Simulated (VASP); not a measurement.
# Sn8Au7 (a cell with a defect) in VASP: a series of runs, part 2 of 2

VASP 6.6.1.

## Step 4: Single point, PBE

File INCAR:

```
SYSTEM = Sn8Au7
PREC = Accurate ; ENCUT = 520
EDIFF = 1E-7 ; ISMEAR = 0
SIGMA = 0.1 ; LREAL = Auto
LASPH = .True. ; NELM = 60
ALGO = Fast ; ISIF = 2
LWAVE = .False. ; LCHARG = .False.
GGA = PE ; NBANDS = 108
```

File KPOINTS:

```
Automatic mesh
0
Gamma
  2 2 3
  0 0 0
```

File POSCAR:

```
Sn8Au7
1.0
    4.2908423200      7.4319569100      0.0000000000
   -4.2908423200      7.4319569100      0.0000000000
    0.0000000000      0.0000000000      5.4824140000
Au Sn
7 8
Direct
   -0.0009618195      0.5007296526     -0.3462082579
    0.0116459648      0.9944870215      0.0051088809
    0.0102580665      0.9951947490      0.4954607587
    0.4926434209      0.5133381921      0.0051037736
    0.4934221886      0.5119490871      0.4954541923
    0.4927866984      0.9944089533      0.0051004904
    0.4935299243      0.9950514997      0.4954509090
    0.1408720925      0.2171881105      0.2460016701
    0.3484088809      0.3260058204      0.7589297342
    0.1407666572      0.6425667327      0.2460056829
    0.3323829057      0.8340746108      0.7424504972
    0.6657144096      0.1674047910      0.2561141862
    0.8243085377      0.3261054250      0.7590357095
    0.7155006926      0.6424569924      0.2459910908
    0.8244221951      0.8500912810      0.7590039716
```

Potentials or basis: VASP PAW PBE potentials, release 64 (Au, Sn_d).

The run is started by

```sh
$ cat potpaw_PBE.64/Au/POTCAR potpaw_PBE.64/Sn_d/POTCAR > POTCAR
$ mpirun -np 1 vasp_std > vasp.out
```

OUTCAR:

```text
SYSTEM = Sn8Au7
   PREC = Accurate
   ENCUT = 520
   EDIFF = 1E-7
   ISMEAR = 0
   LREAL = Auto
   LASPH = .True.
   NELM = 60
   ISIF = 2
   GGA = PE

 ion  position               nearest neighbor table
   1  0.999  0.501  0.654-   9 2.66  13 2.66  15 2.66   8 3.07  14 3.07  10 3.07
   2  0.012  0.994  0.005-   3 2.69  11 2.78   3 2.79  13 2.82  15 2.82  12 2.92   8 2.96  10 2.96

   3  0.010  0.995  0.495-   2 2.69  11 2.75   2 2.79  13 2.86  15 2.86  12 2.88   8 2.98  10 2.98

   4  0.493  0.513  0.005-   5 2.69  11 2.78   5 2.79   9 2.82  13 2.82  12 2.92  10 2.96  14 2.96
[... 7 lines left out ...]
   8  0.141  0.217  0.246-   2 2.96   6 2.96   3 2.98   7 2.98   1 3.07   9 3.58  13 3.58  14 3.65
                            10 3.65   9 3.69  13 3.69
   9  0.348  0.326  0.759-   1 2.66   4 2.82   6 2.82   7 2.86   5 2.86   8 3.58  10 3.58  12 3.60
                            12 3.63   8 3.69  10 3.69
  10  0.141  0.643  0.246-   4 2.96   2 2.96   3 2.98   5 2.98   1 3.07  15 3.58   9 3.58  14 3.65
                             8 3.65  15 3.69   9 3.69
  11  0.332  0.834  0.742-   3 2.75   7 2.75   5 2.75   4 2.78   6 2.78   2 2.78
  12  0.666  0.167  0.256-   7 2.88   5 2.88   3 2.88   6 2.92   2 2.92   4 2.92  13 3.60  15 3.60
                             9 3.60   9 3.63  15 3.63  13 3.63
  13  0.824  0.326  0.759-   1 2.66   2 2.82   4 2.82   5 2.86   3 2.86  14 3.58   8 3.58  12 3.60
                            12 3.63  14 3.69   8 3.69
  14  0.716  0.642  0.246-   6 2.96   4 2.96   7 2.98   5 2.98   1 3.07  13 3.58  15 3.58   8 3.65
                            10 3.65  13 3.69  15 3.69
  15  0.824  0.850  0.759-   1 2.66   2 2.82   6 2.82   7 2.86   3 2.86  10 3.58  14 3.58  12 3.60
                            12 3.63  10 3.69  14 3.69

  LATTYP: Found a hexagonal cell.
 ALAT       =     8.5816846439
 C/A-ratio  =     0.6388505553

  Lattice vectors:

 A1 = (   4.2908423200,  -7.4319569100,   0.0000000000)
 A2 = (   4.2908423200,   7.4319569100,   0.0000000000)
 A3 = (   0.0000000000,   0.0000000000,   5.4824140000)

Analysis of symmetry for initial positions (statically):
[... 174 lines left out ...]
 number of electron     189.0000029 magnetization

 Free energy of the ion-electron system (eV)
  ---------------------------------------------------
  ext. energy  EPLUGINS =         0.00000000
  ---------------------------------------------------
  free energy    TOTEN  =       -55.08010326 eV

  energy without entropy =      -55.04965779  energy(sigma->0) =      -55.06488053

 E-fermi :   8.1839     XC(G=0): -10.8889

 val. band max:        8.1815037898   @ k =  -0.0000   0.5000   0.3333
 cond. band min:       8.5182912212   @ k =   0.5000   0.5000   0.3333
 fundamental gap:      0.3367874314
 Fermi energy:         8.1839283761

 k-point     1 :       0.0000    0.0000    0.0000
  band No.  band energies     occupation
      1     -13.4584      2.00000
      2     -13.4584      2.00000
      3     -13.4390      2.00000
      4     -13.4389      2.00000
      5     -13.4375      2.00000
      6     -13.4050      2.00000
[... 861 lines left out ...]
    105      11.3178      0.00000
    106      11.4536      0.00000
 [bands above 106 left out]

------------------------ aborting loop because EDIFF is reached ----------------------------------------

  FORCE on cell =-STRESS in cart. coord.  units (eV):
  Direction    XX          YY          ZZ          XY          YZ          ZX
  --------------------------------------------------------------------------------------
  -------------------------------------------------------------------------------------
  Total        9.8468330      9.8505267      8.5866261      0.0032761      0.0011901     -0.0197051
  in kB       45.1190133     45.1359381     39.3446397      0.0150115      0.0054532     -0.0902902
  external PRESSURE =      43.1998637 kB  Pullay stress =       0.0000000 kB

 VOLUME and BASIS-vectors are now :
 -----------------------------------------------------------------------------
  energy-cutoff  :      520.00
  volume of cell :      349.66
      direct lattice vectors                 reciprocal lattice vectors
     4.290842320  7.431956910  0.000000000     0.116527237  0.067277032  0.000000000
    -4.290842320  7.431956910  0.000000000    -0.116527237  0.067277032  0.000000000
     0.000000000  0.000000000  5.482414000     0.000000000  0.000000000  0.182401402

 POSITION                                       TOTAL-FORCE (eV/Angst)
 -----------------------------------------------------------------------------------
      2.13816     11.14621      3.58436        -0.000412     -0.000145     -0.899400
     -4.21722      7.47754      0.02801         0.001996      0.001095      0.063642
     -4.22621      7.47248      2.71632        -0.033291     -0.019245      0.059868
     -0.08880      7.47641      0.02798        -0.000959      0.001033      0.063336
     -0.07950      7.47188      2.71629         0.033520     -0.019084      0.059821
     -2.15238     11.05277      0.02796         0.000593     -0.002200      0.063142
     -2.15195     11.06307      2.71627         0.000467      0.038539      0.059727
     -0.32746      2.66109      1.34868         0.056658     -0.028963      0.010686
      0.09613      5.01222      4.16077        -0.064739     -0.033659      0.139712
     -2.15315      5.82170      1.34871         0.002557      0.062069      0.004266
     -2.15268      8.66906      4.07042         0.002892      0.002978     -0.026807
      2.13817      6.19171      1.40412        -0.002730     -0.001650      0.109827
      2.13771      8.54983      4.16135         0.003819      0.068558      0.136386
      0.31342     10.09228      1.34863        -0.060819     -0.034505      0.011529
     -0.11014     12.44491      4.16117         0.060449     -0.034820      0.144265
 -----------------------------------------------------------------------------------
    total drift:                               -0.005585      0.001218      0.007151

  FREE ENERGIE OF THE ION-ELECTRON SYSTEM (eV)
  ---------------------------------------------------
  free  energy   TOTEN  =       -55.0801032605 eV

  energy  without entropy=      -55.0496577940  energy(sigma->0) =      -55.06488053
```

It took 7.1 min on 1 thread of Intel Xeon Platinum 8488C (Sapphire Rapids), shared host; peak memory 0.51 GiB.

Results:

| Quantity | Value |
| --- | --- |
| Free energy | -55.0801 eV |
| Pressure | 4.3 GPa |
| Largest force | 0.899 eV/Å |
| Band gap on the k mesh | none (metal or under the smearing width) |

Forces on the atoms (eV/Å):
```
Au   0.000  0.000 -0.899
Au   0.002  0.001  0.064
Au  -0.033 -0.019  0.060
Au  -0.001  0.001  0.063
Au   0.034 -0.019  0.060
Au   0.001 -0.002  0.063
Au   0.000  0.039  0.060
Sn   0.057 -0.029  0.011
Sn  -0.065 -0.034  0.140
Sn   0.003  0.062  0.004
Sn   0.003  0.003 -0.027
Sn  -0.003 -0.002  0.110
Sn   0.004  0.069  0.136
Sn  -0.061 -0.035  0.012
Sn   0.060 -0.035  0.144
```

Stress tensor (GPa, compression positive):
```
 4.51  0.00 -0.01
 0.00  4.51  0.00
-0.01  0.00  3.93
```

Caveat: the k mesh is coarse (spacing up to 0.42 Å⁻¹), so the values aren't converged. Spin-orbit coupling is left out, which matters for the levels of Au.

## Step 5: Single point, PBE

File INCAR:

```
SYSTEM = Sn8Au7
PREC = Accurate
ENCUT = 520
EDIFF = 1E-6
ISMEAR = 0
SIGMA = 0.1
LREAL = Auto
LASPH = .True.
NELM = 100
ALGO = Fast
ISIF = 2
LWAVE = .False.
LCHARG = .False.
GGA = PE
NBANDS = 108
```

KPOINTS is that of step 4.

File POSCAR:

```
Sn8Au7
1.0
    4.2908423200      7.4319569100      0.0000000000
   -4.2908423200      7.4319569100      0.0000000000
    0.0000000000      0.0000000000      5.4824140000
Au Sn
7 8
Direct
   -0.0009424362      0.5006725940     -0.4305158275
    0.0086783292      0.9959024414      0.0036046165
    0.0050308056      0.9977410202      0.4978033399
    0.4941677617      0.5103203012      0.0036095413
    0.4960619488      0.5066479822      0.4978066231
    0.4942497848      0.9958582895      0.0036060757
    0.4961584674      0.9976143214      0.4978029751
    0.1471372513      0.2045877428      0.2378691212
    0.3336424664      0.3333518475      0.7669626920
    0.1470597879      0.6487664085      0.2378755052
    0.3323888520      0.8340173994      0.7324372074
    0.6657233377      0.1673482308      0.2650969080
    0.8317319490      0.3334339831      0.7670413070
    0.7029756372      0.6486830338      0.2378503338
    0.8318097180      0.8352435426      0.7670272621
```

Potentials or basis: VASP PAW PBE potentials, release 64 (Au, Sn_d).

The run is started by

```sh
$ cat potpaw_PBE.64/Au/POTCAR potpaw_PBE.64/Sn_d/POTCAR > POTCAR
$ mpirun -np 1 vasp_std > vasp.out
```

OUTCAR:

```text
SYSTEM = Sn8Au7
   PREC = Accurate
   ENCUT = 520
   EDIFF = 1E-6
   ISMEAR = 0
   LREAL = Auto
   LASPH = .True.
   NELM = 100
   ISIF = 2
   GGA = PE

 ion  position               nearest neighbor table
   1  0.999  0.501  0.569-   9 2.71  13 2.71  15 2.71   8 2.85  10 2.85  14 2.85
   2  0.009  0.996  0.004-   3 2.71   3 2.77  15 2.82  13 2.82  11 2.83   8 2.90  10 2.90  12 2.92

   3  0.005  0.998  0.498-   2 2.71  11 2.75   2 2.77  12 2.83  13 2.90  15 2.90   8 2.97  10 2.97
[... 1113 lines left out ...]
  energy-cutoff  :      520.00
  volume of cell :      349.66
      direct lattice vectors                 reciprocal lattice vectors
     4.290842320  7.431956910  0.000000000     0.116527237  0.067277032  0.000000000
    -4.290842320  7.431956910  0.000000000    -0.116527237  0.067277032  0.000000000
     0.000000000  0.000000000  5.482414000     0.000000000  0.000000000  0.182401402

 POSITION                                       TOTAL-FORCE (eV/Angst)
 -----------------------------------------------------------------------------------
      2.13849     11.14593      3.12215         0.001413      0.000400     -0.534207
     -4.23602      7.46600      0.01976        -0.012954     -0.007074      0.040222
     -4.25956      7.45256      2.72916        -0.047912     -0.028282      0.054812
     -0.06931      7.46531      0.01979         0.015500     -0.006941      0.040855
     -0.04542      7.45210      2.72918         0.051924     -0.028292      0.055267
     -2.15232     11.07442      0.01977         0.002107      0.016296      0.040468
     -2.15167     11.10165      2.72916         0.000602      0.058512      0.055262
     -0.24651      2.61401      1.30410         0.096781     -0.057956     -0.027654
      0.00125      4.95707      4.20481        -0.110674     -0.066197      0.084907
     -2.15274      5.91455      1.30413        -0.000477      0.111643     -0.028380
     -2.15241      8.66868      4.01552        -0.001093      0.002331     -0.039981
      2.13845      6.19135      1.45337        -0.006414      0.000676      0.106595
      2.13812      8.65946      4.20524         0.002251      0.125169      0.089292
      0.23296     10.04547      1.30399        -0.097820     -0.061014     -0.027734
     -0.01473     12.38947      4.20516         0.106767     -0.059271      0.090275
 -----------------------------------------------------------------------------------
    total drift:                               -0.017329     -0.007126     -0.006072

  FREE ENERGIE OF THE ION-ELECTRON SYSTEM (eV)
  ---------------------------------------------------
  free  energy   TOTEN  =       -55.5448374264 eV

  energy  without entropy=      -55.5151180309  energy(sigma->0) =      -55.52997773
```

stdout:

```text
POSCAR found type information on POSCAR AuSn
 POSCAR found :  2 types and      15 ions
 scaLAPACK will be used
 LDA part: xc-table for (Slater+PW92), standard interpolation
 POSCAR, INCAR and KPOINTS ok, starting setup
 FFT: planning ... GRIDC
 FFT: planning ... GRID_SOFT
 FFT: planning ... GRID
 WAVECAR not read
 entering main loop
```

It took 6 min on 1 thread of Intel Xeon Platinum 8488C (Sapphire Rapids), shared host; peak memory 0.51 GiB.

Results:

- Free energy: -55.5448 eV
- Pressure: 4.1 GPa
- Largest force: 0.534 eV/Å
- Band gap on the k mesh: none (metal or under the smearing width)

Forces in eV/Å, atoms in the order of the input:
```
Au   0.001  0.000 -0.534
Au  -0.013 -0.007  0.040
Au  -0.048 -0.028  0.055
Au   0.015 -0.007  0.041
Au   0.052 -0.028  0.055
Au   0.002  0.016  0.040
Au   0.001  0.059  0.055
Sn   0.097 -0.058 -0.028
Sn  -0.111 -0.066  0.085
Sn   0.000  0.112 -0.028
Sn  -0.001  0.002 -0.040
Sn  -0.006  0.001  0.107
Sn   0.002  0.125  0.089
Sn  -0.098 -0.061 -0.028
Sn   0.107 -0.059  0.090
```

Levels at points of the mesh, in eV from the Fermi level:
```csv
k point,band 91,band 92,band 93,band 94,band 95,band 96,band 97,band 98,band 99,band 100
"(0.00, 0.00, 0.00)",-1.46,-1.40,-1.31,-1.09,-1.09,-0.50,0.86,1.04,1.04,1.49
"(0.50, 0.00, 0.00)",-0.93,-0.84,-0.64,-0.48,-0.15,0.71,1.21,1.24,1.43,1.46
"(0.50, 0.50, 0.00)",-0.93,-0.84,-0.64,-0.48,-0.15,0.71,1.21,1.24,1.43,1.46
"(0.00, 0.50, 0.00)",-0.93,-0.84,-0.64,-0.48,-0.15,0.71,1.21,1.24,1.43,1.46
```

Caveat: the k mesh is coarse (spacing up to 0.42 Å⁻¹), so the values aren't converged.

## Step 6: Single point, PBE

File INCAR:

```
  ALGO = Fast
  EDIFF = 1E-7
  ENCUT = 520
  GGA = PE
  ISIF = 2
  ISMEAR = 0
  LASPH = T
  LCHARG = T
  LELF = T
  LREAL = Auto
  LVHAR = T
  LWAVE = F
  NBANDS = 108
  NELM = 80
  PREC = Accurate
  SIGMA = 0.1
```

File KPOINTS:

```
k-points
0
Gamma
  2 2 3
```

File POSCAR:

```
Sn8Au7
1.0
    4.2908423200      7.4319569100      0.0000000000
   -4.2908423200      7.4319569100      0.0000000000
    0.0000000000      0.0000000000      5.4824140000
Au Sn
7 8
Direct
   -0.0008682627      0.5005845616     -0.4998053777
   -0.0010153048      1.0005388609      0.0001572300
   -0.0009755409      1.0005630102      0.5001634317
    0.4991607361      0.5007047220      0.0001917039
    0.4991656153      0.5006352568      0.5001827662
    0.4988496748      1.0008037993      0.0002104912
    0.4991388569      1.0005557908      0.5002061136
    0.1561417801      0.1862514860      0.2304406417
    0.3134610298      0.3435287858      0.7699591822
    0.1563059856      0.6577131312      0.2303510826
    0.3323482399      0.8339910036      0.7261584039
    0.6656818355      0.1673277035      0.2741476656
    0.8419939410      0.3433988306      0.7700025937
    0.6848340839      0.6578440453      0.2303107719
    0.8418235668      0.8148841010      0.7700755543
```

Potentials or basis: VASP PAW PBE potentials, release 64 (Au, Sn_d).

The run is started by

```sh
$ cat potpaw_PBE.64/Au/POTCAR potpaw_PBE.64/Sn_d/POTCAR > POTCAR
$ mpirun -np 1 vasp_std > vasp.out
```

Run time: 6.6 min. Hardware: 1 thread of Intel Xeon Platinum 8488C (Sapphire Rapids), shared host; peak memory 0.51 GiB.

The run converged. Its results:

* Free energy: -55.7203 eV
* Pressure: 4.0 GPa
* Largest force: 0.013 eV/Å
* Band gap on the k mesh: none (metal or under the smearing width)

Forces on the atoms (eV/Å):
```
Au   0.001  0.000  0.000
Au   0.001  0.001  0.000
Au   0.001  0.000 -0.001
Au   0.002  0.000 -0.001
Au   0.001  0.001  0.000
Au   0.002  0.000 -0.001
Au   0.001  0.000  0.000
Sn  -0.003  0.007 -0.009
Sn  -0.004 -0.006  0.012
Sn   0.004 -0.005 -0.006
Sn  -0.007 -0.003  0.005
Sn  -0.008 -0.002 -0.007
Sn   0.006  0.005  0.008
Sn   0.001 -0.003 -0.011
Sn   0.002  0.005  0.012
```

Stress tensor (GPa, compression positive):
```
3.99 0.00 0.00
0.00 3.99 0.00
0.00 0.00 3.90
```

Levels at points of the mesh, in eV from the Fermi level:
| k point | band 92 | band 93 | band 94 | band 95 | band 96 | band 97 | band 98 | band 99 |
| --- | --- | --- | --- | --- | --- | --- | --- | --- |
| (0.00, 0.00, 0.00) | -1.34 | -1.33 | -1.22 | -1.22 | -0.46 | 0.91 | 1.07 | 1.07 |
| (0.50, 0.00, 0.00) | -0.77 | -0.75 | -0.46 | -0.16 | 0.87 | 1.31 | 1.37 | 1.50 |
| (0.50, 0.50, 0.00) | -0.77 | -0.75 | -0.46 | -0.16 | 0.87 | 1.31 | 1.37 | 1.50 |
| (0.00, 0.50, 0.00) | -0.77 | -0.75 | -0.46 | -0.16 | 0.87 | 1.31 | 1.37 | 1.50 |

Caveat: the k mesh is coarse (spacing up to 0.42 Å⁻¹), so the values aren't converged.
